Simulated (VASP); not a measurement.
# AlInSb2 (P-4m2) in VASP: single point with r2SCAN

Aim: the single point of AlInSb2 with r2SCAN.

Program: VASP 6.6.1. These are calculated values, not measurements. Logs are shortened: lines on timing, memory, paths and dates and some standing lists are left out, and cuts for length are marked.

## Step 1: The cell of the first run

It takes space group P-4m2 (No. 115, tetragonal). Conventional cell: a = 4.506 Å, b = 4.506 Å, c = 6.349 Å, α = 90.00°, β = 90.00°, γ = 90.00°. Within 3.6 Å of Al (site symmetry -4m2) lie 4 Sb at 2.70 Å. Within 3.7 Å of In (site symmetry -4m2) lie 4 Sb at 2.82 Å. Within 3.6 Å of Sb (site symmetry 2mm) lie 2 Al at 2.70 Å and 2 In at 2.82 Å.

## Step 2: Single point, r2SCAN

POSCAR

```
AlInSb2
1.0
   -4.5061655400      0.0000000000      0.0000000000
    0.0000000000     -4.5061655400      0.0000000000
    0.0000000000      0.0000000000     12.6976459800
Al In Sb
2 2 4
Direct
    0.0000000000      0.0000000000      0.0000000000
    0.0000000000      0.0000000000      0.5000000000
    0.5000000000      0.5000000000      0.2500000000
    0.5000000000      0.5000000000      0.7500000000
    0.0000000000      0.5000000000      0.1166826850
    0.0000000000      0.5000000000      0.6166826850
    0.5000000000      0.0000000000      0.3833173150
    0.5000000000      0.0000000000      0.8833173150
```

INCAR.step1

```
SYSTEM = AlInSb2
PREC = Accurate ; ENCUT = 520
ISMEAR = 0 ; SIGMA = 0.05
LREAL = .FALSE. ; LASPH = .TRUE.
NELM = 80 ; NBANDS = 36
GGA = PE ; ALGO = Normal
EDIFF = 1E-4 ; LWAVE = .TRUE.
LCHARG = .FALSE.
```

INCAR.step2

```
SYSTEM = AlInSb2
PREC = Accurate ; ENCUT = 520
EDIFF = 1E-6 ; ISMEAR = 0
SIGMA = 0.05 ; LREAL = .FALSE.
LASPH = .TRUE. ; NELM = 80
ALGO = Normal ; ISIF = 2
LWAVE = .FALSE. ; LCHARG = .FALSE.
METAGGA = R2SCAN ; LMIXTAU = .TRUE.
NBANDS = 36 ; ISTART = 1
```

KPOINTS

```
Automatic mesh
0
G
  6 6 2
  0 0 0
```

Potentials or basis: VASP PAW PBE potentials, release 64 (Al, In_d, Sb).

Command:

```console
cat potpaw_PBE.64/Al/POTCAR potpaw_PBE.64/In_d/POTCAR potpaw_PBE.64/Sb/POTCAR > POTCAR
cp INCAR.step1 INCAR
mpirun -np 1 vasp_std > vasp.out
cp INCAR.step2 INCAR
mpirun -np 1 vasp_std > vasp.out
```

OUTCAR:

```text
SYSTEM = AlInSb2
   PREC = Accurate
   ENCUT = 520
   EDIFF = 1E-6
   ISMEAR = 0
   LREAL = .FALSE.
   LASPH = .TRUE.
   NELM = 80
   ISIF = 2
   METAGGA = R2SCAN
   ISTART = 1

 ion  position               nearest neighbor table
   1  0.000  0.000  0.000-   5 2.70   8 2.70   5 2.70   8 2.70
   2  0.000  0.000  0.500-   6 2.70   7 2.70   6 2.70   7 2.70
   3  0.500  0.500  0.250-   5 2.82   7 2.82   7 2.82   5 2.82
   4  0.500  0.500  0.750-   6 2.82   8 2.82   8 2.82   6 2.82
   5  0.000  0.500  0.117-   1 2.70   1 2.70   3 2.82   3 2.82
   6  0.000  0.500  0.617-   2 2.70   2 2.70   4 2.82   4 2.82
   7  0.500  0.000  0.383-   2 2.70   2 2.70   3 2.82   3 2.82
   8  0.500  0.000  0.883-   1 2.70   1 2.70   4 2.82   4 2.82

  LATTYP: Found a simple tetragonal cell.
 ALAT       =     4.5061655400
 C/A-ratio  =     2.8178383300

  Lattice vectors:

 A1 = (  -4.5061655400,   0.0000000000,   0.0000000000)
 A2 = (   0.0000000000,  -4.5061655400,   0.0000000000)
 A3 = (   0.0000000000,   0.0000000000,  12.6976459800)

Analysis of symmetry for initial positions (statically):
=====================================================================
 Subroutine PRICEL returns following result:

  LATTYP: Found a simple tetragonal cell.
 ALAT       =     4.5061655400
 C/A-ratio  =     1.4089191650

  Lattice vectors:

 A1 = (  -4.5061655400,   0.0000000000,   0.0000000000)
 A2 = (   0.0000000000,  -4.5061655400,   0.0000000000)
 A3 = (   0.0000000000,   0.0000000000,   6.3488229900)

   2 primitive cells build up your supercell.

 Routine SETGRP: Setting up the symmetry group for a
 simple tetragonal supercell.

 Subroutine GETGRP returns: Found  8 space group operations
 (whereof  8 operations were pure point group operations)
 out of a pool of 16 trial point group operations.

The static configuration has the point symmetry D_2d.

Analysis of symmetry for dynamics (positions and initial velocities):
=====================================================================
 Subroutine PRICEL returns following result:

  LATTYP: Found a simple tetragonal cell.
 ALAT       =     4.5061655400
 C/A-ratio  =     1.4089191650

  Lattice vectors:

 A1 = (  -4.5061655400,   0.0000000000,   0.0000000000)
 A2 = (   0.0000000000,  -4.5061655400,   0.0000000000)
 A3 = (   0.0000000000,   0.0000000000,   6.3488229900)

   2 primitive cells build up your supercell.

 Routine SETGRP: Setting up the symmetry group for a
 simple tetragonal supercell.

 Subroutine GETGRP returns: Found  8 space group operations
 (whereof  8 operations were pure point group operations)
 out of a pool of 16 trial point group operations.

The dynamic configuration has the point symmetry D_2d.

 Subroutine INISYM returns: Found  8 space group operations
 (whereof  8 operations are pure point group operations),
 and found     2 'primitive' translations

----------------------------------------------------------------------------------------

                                     Primitive cell

  volume of cell :     128.9162

  direct lattice vectors                    reciprocal lattice vectors
    -4.506165540  0.000000000  0.000000000    -0.221918168  0.000000000  0.000000000
     0.000000000 -4.506165540  0.000000000     0.000000000 -0.221918168  0.000000000
     0.000000000  0.000000000  6.348822990     0.000000000  0.000000000  0.157509510

  length of vectors
     4.506165540  4.506165540  6.348822990     0.221918168  0.221918168  0.157509510

  position of ions in fractional coordinates (direct lattice)
     0.000000000  0.000000000  0.000000000
     0.500000000  0.500000000  0.500000000
     0.000000000  0.500000000  0.233365370
     0.500000000  0.000000000  0.766634630

  ion indices of the primitive-cell ions
   primitive index   ion index
                 1           1
                 2           3
                 3           5
                 4           8

----------------------------------------------------------------------------------------

 KPOINTS: Automatic mesh

Automatic generation of k-mesh.
 Grid dimensions read from file:
 generate k-points for:    6    6    2

 Generating k-lattice:

  Cartesian coordinates                     Fractional coordinates (reciprocal lattice)
    -0.036986361  0.000000000  0.000000000     0.166666667  0.000000000  0.000000000
     0.000000000 -0.036986361  0.000000000     0.000000000  0.166666667  0.000000000
     0.000000000  0.000000000  0.039377378     0.000000000  0.000000000  0.500000000

  Length of vectors
     0.036986361  0.036986361  0.039377378

  Shift w.r.t. Gamma in fractional coordinates (k-lattice)
     0.000000000  0.000000000  0.000000000

 Subroutine IBZKPT returns following result:
 ===========================================

 Found     20 irreducible k-points:

 Following reciprocal coordinates:
            Coordinates               Weight
  0.000000  0.000000  0.000000      1.000000
  0.166667  0.000000  0.000000      4.000000
  0.333333  0.000000  0.000000      4.000000
  0.500000  0.000000  0.000000      2.000000
  0.166667  0.166667  0.000000      4.000000
  0.333333  0.166667  0.000000      8.000000
[... 12 lines left out ...]
  0.500000  0.333333  0.500000      4.000000
  0.500000  0.500000  0.500000      1.000000
   k-points           NKPTS =     20   k-points in BZ     NKDIM =     20   number of bands    NBANDS=     36
   number of dos      NEDOS =    301   number of ions     NIONS =      8
   total plane-waves  NPLWV = 124416
   dimension x,y,z NGX =    36 NGY =   36 NGZ =   96
   dimension x,y,z NGXF=    72 NGYF=   72 NGZF=  192
   ions per type =               2   2   4
   NGX,Y,Z   is equivalent  to a cutoff of  13.28, 13.28, 12.57 a.u.
   NGXF,Y,Z  is equivalent  to a cutoff of  26.56, 26.56, 25.14 a.u.
 SYSTEM =  AlInSb2
   PREC   = accura    normal or accurate (medium, high low for compatibility)
   ISTART =      1    job   : 0-new  1-cont  2-samecut
   ICHARG =      0    charge: 1-file 2-atom 10-const
   ISPIN  =      1    spin polarized calculation?
   LNONCOLLINEAR =      F non collinear calculations
   LSORBIT =      F    spin-orbit coupling
   LASPH  =      T    aspherical Exc in radial PAW
   ENCUT  =  520.0 eV  38.22 Ry    6.18 a.u.   8.38  8.38 23.61*2*pi/ulx,y,z
   NELM   =     80;   NELMIN=  2; NELMDL=  0     # of ELM steps
   EDIFF  = 0.1E-05   stopping-criterion for ELM
   LREAL  =      F    real-space projection
   EDIFFG = 0.1E-04   stopping-criterion for IOM
   NSW    =      0    number of steps for IOM
   IBRION =     -1    ionic relax: 0-MD 1-quasi-New 2-CG
   NFREE  =      0    steps in history (QN), initial steepest desc. (CG)
   ISIF   =      2    stress and relaxation
   ISYM   =      2    0-nonsym 1-usesym 2-fastsym
   POTIM  = 0.5000    time-step for ionic-motion
   TEBEG  =    0.0;   TEEND  =   0.0 temperature during run
   PSTRESS=    0.0 pullay stress
   NELECT =      52.0000    total number of electrons
   NUPDOWN=      -1.0000    fix difference up-down
   EMIN   =  10.00;   EMAX   =-10.00  energy-range for DOS
   EFERMI =   0.00;   METHOD = LEGACY
   ISMEAR =     0;   SIGMA  =   0.05  broadening in eV -4-tet -1-fermi 0-gaus
   EFERMI_NEDOS =   21; number of points for ismear=-14 and -15
   IALGO  =     38    algorithm
   IMIX   =      4    mixing-type and parameters
     AMIX     =   0.40;   BMIX     =  1.00
     AMIX_MAG =   1.60;   BMIX_MAG =  1.00
  volume/ion in A,a.u.               =      32.23       217.49
  Fermi-wavevector in a.u.,A,eV,Ry     =   0.960056  1.814244 12.540604  0.921708
  Thomas-Fermi vector in A             =   2.089307
   LORBIT       =      0    0 simple, 1 ext, 2 COOP (PROOUT), +10 PAW based schemes
   METAGGA = R2SCAN    functional components
   LHFCALC =     F    Hartree Fock is set to
   AEXX    =    0.0000 exact exchange contribution
   IVDW    =     0    specifies the selected vdW correction
   LEPSILON=     F    determine dielectric tensor
   LRPA    =     F    only Hartree local field effects (RPA)
 non-spin polarized calculation
 Gauss-broadening in eV      SIGMA  =   0.05
  energy-cutoff  :      520.00
  volume of cell :      257.83
 maximum number of plane-waves:      6972
 NGX is ok and might be reduce to    36
   NGX = 17   NGY = 17   NGZ = 47

 number of electron      52.0000022 magnetization

 Free energy of the ion-electron system (eV)
  ---------------------------------------------------
  ext. energy  EPLUGINS =         0.00000000
  ---------------------------------------------------
  free energy    TOTEN  =      -163.34000273 eV

  energy without entropy =     -163.34000273  energy(sigma->0) =     -163.34000273

 E-fermi :   4.7958     XC(G=0):  -9.0700

 val. band max:        4.5743063473   @ k =   0.0000   0.0000   0.0000
 cond. band min:       5.5091793976   @ k =   0.0000   0.0000   0.0000
 fundamental gap:      0.9348730503
 Fermi energy:         4.7958151804

 k-point     1 :       0.0000    0.0000    0.0000
  band No.  band energies     occupation
      1     -10.3999      2.00000
      2     -10.3983      2.00000
      3     -10.3321      2.00000
      4     -10.3321      2.00000
      5     -10.3317      2.00000
      6     -10.3317      2.00000
[... 28 lines left out ...]
     35       7.8779      0.00000
     36       7.8940      0.00000

 k-point     2 :       0.1667    0.0000    0.0000
  band No.  band energies     occupation
      1     -10.3944      2.00000
      2     -10.3927      2.00000
      3     -10.3401      2.00000
      4     -10.3396      2.00000
      5     -10.3316      2.00000
      6     -10.3312      2.00000
[... 28 lines left out ...]
     35       8.1858      0.00000
     36       8.7469      0.00000

 k-point     3 :       0.3333    0.0000    0.0000
  band No.  band energies     occupation
      1     -10.3863      2.00000
      2     -10.3843      2.00000
      3     -10.3531      2.00000
      4     -10.3528      2.00000
      5     -10.3305      2.00000
      6     -10.3302      2.00000
[... 28 lines left out ...]
     35       8.8480      0.00000
     36       9.0934      0.00000

 k-point     4 :       0.5000    0.0000    0.0000
  band No.  band energies     occupation
      1     -10.3856      2.00000
      2     -10.3834      2.00000
      3     -10.3565      2.00000
      4     -10.3563      2.00000
      5     -10.3300      2.00000
      6     -10.3297      2.00000
[... 28 lines left out ...]
     35       9.2665      0.00000
     36       9.3659      0.00000

 k-point     5 :       0.1667    0.1667    0.0000
  band No.  band energies     occupation
      1     -10.3896      2.00000
      2     -10.3879      2.00000
      3     -10.3450      2.00000
      4     -10.3446      2.00000
      5     -10.3324      2.00000
      6     -10.3319      2.00000
[... 499 lines left out ...]
 k-point    18 :       0.3333    0.3333    0.5000
  band No.  band energies     occupation
      1     -10.3796      2.00000
      2     -10.3796      2.00000
      3     -10.3686      2.00000
      4     -10.3686      2.00000
      5     -10.3184      2.00000
      6     -10.3184      2.00000
[... 28 lines left out ...]
     35       9.6264      0.00000
     36       9.6264      0.00000

 k-point    19 :       0.5000    0.3333    0.5000
  band No.  band energies     occupation
      1     -10.3810      2.00000
      2     -10.3810      2.00000
      3     -10.3727      2.00000
      4     -10.3727      2.00000
      5     -10.3126      2.00000
      6     -10.3126      2.00000
[... 28 lines left out ...]
     35      10.6025      0.00000
     36      10.6044      0.00000

 k-point    20 :       0.5000    0.5000    0.5000
  band No.  band energies     occupation
      1     -10.3799      2.00000
      2     -10.3799      2.00000
      3     -10.3799      2.00000
      4     -10.3799      2.00000
      5     -10.3053      2.00000
      6     -10.3053      2.00000
[... 28 lines left out ...]
     35      11.7116      0.00000
     36      11.7117      0.00000

------------------------ aborting loop because EDIFF is reached ----------------------------------------

  FORCE on cell =-STRESS in cart. coord.  units (eV):
  Direction    XX          YY          ZZ          XY          YZ          ZX
  --------------------------------------------------------------------------------------
  -------------------------------------------------------------------------------------
  Total       -0.1227901     -0.1227901      0.0764730      0.0000000     -0.0000000      0.0000000
  in kB       -0.7630207     -0.7630207      0.4752055      0.0000000     -0.0000000      0.0000000
  external PRESSURE =      -0.3502786 kB  Pullay stress =       0.0000000 kB

 VOLUME and BASIS-vectors are now :
 -----------------------------------------------------------------------------
  energy-cutoff  :      520.00
  volume of cell :      257.83
      direct lattice vectors                 reciprocal lattice vectors
    -4.506165540  0.000000000  0.000000000    -0.221918168  0.000000000  0.000000000
     0.000000000 -4.506165540  0.000000000     0.000000000 -0.221918168  0.000000000
     0.000000000  0.000000000 12.697645980     0.000000000  0.000000000  0.078754755

 POSITION                                       TOTAL-FORCE (eV/Angst)
 -----------------------------------------------------------------------------------
      0.00000      0.00000      0.00000        -0.000000     -0.000000      0.000000
      0.00000      0.00000      6.34882        -0.000000     -0.000000     -0.000000
     -2.25308     -2.25308      3.17441         0.000000      0.000000      0.000000
     -2.25308     -2.25308      9.52323        -0.000000      0.000000      0.000000
      0.00000     -2.25308      1.48160         0.000000     -0.000000     -0.010972
      0.00000     -2.25308      7.83042        -0.000000     -0.000000     -0.010972
     -2.25308      0.00000      4.86723        -0.000000     -0.000000      0.010972
     -2.25308      0.00000     11.21605        -0.000000     -0.000000      0.010972
 -----------------------------------------------------------------------------------
    total drift:                               -0.000000     -0.000000      0.000000

  FREE ENERGIE OF THE ION-ELECTRON SYSTEM (eV)
  ---------------------------------------------------
  free  energy   TOTEN  =      -163.3400027287 eV

  energy  without entropy=     -163.3400027287  energy(sigma->0) =     -163.34000273
```

Run time: 8.2 min. Hardware: 1 thread of Intel Xeon Platinum 8488C (Sapphire Rapids), shared host; peak memory 0.48 GiB.

What came out:

```yaml
Free_energy: -163.3400 eV
Pressure: 0.0 GPa
Largest_force: 0.011 eV/Å
Band_gap_on_the_k_mesh: 0.93 eV
```

Forces on the atoms (eV/Å):
```
Al   0.000  0.000  0.000
Al   0.000  0.000  0.000
In   0.000  0.000  0.000
In   0.000  0.000  0.000
Sb   0.000  0.000 -0.011
Sb   0.000  0.000 -0.011
Sb   0.000  0.000  0.011
Sb   0.000  0.000  0.011
```

Stress tensor (GPa, compression positive):
```
-0.08  0.00  0.00
 0.00 -0.08  0.00
 0.00  0.00  0.05
```

Levels at points of the mesh, in eV from the valence-band top:
```csv
k point,band 24,band 25,band 26,band 27,band 28,band 29
"(0.00, 0.00, 0.00)",-0.15,0.00,0.00,0.93,1.58,1.64
"(0.50, 0.00, 0.00)",-0.93,-0.83,-0.73,0.99,1.31,2.24
"(0.50, 0.50, 0.00)",-2.26,-2.26,-2.13,1.14,1.55,1.55
"(0.00, 0.00, 0.50)",-0.54,-0.54,-0.54,1.40,1.40,1.94
"(0.50, 0.00, 0.50)",-1.35,-0.78,-0.78,1.95,1.95,2.09
"(0.50, 0.50, 0.50)",-2.53,-2.53,-2.53,2.23,2.23,2.45
```

Caveat: the PAW data sets were made with another functional, which shifts forces and pressure a little; spin-orbit coupling is left out, which moves the levels of the heavy elements. A k mesh can miss the band edges.
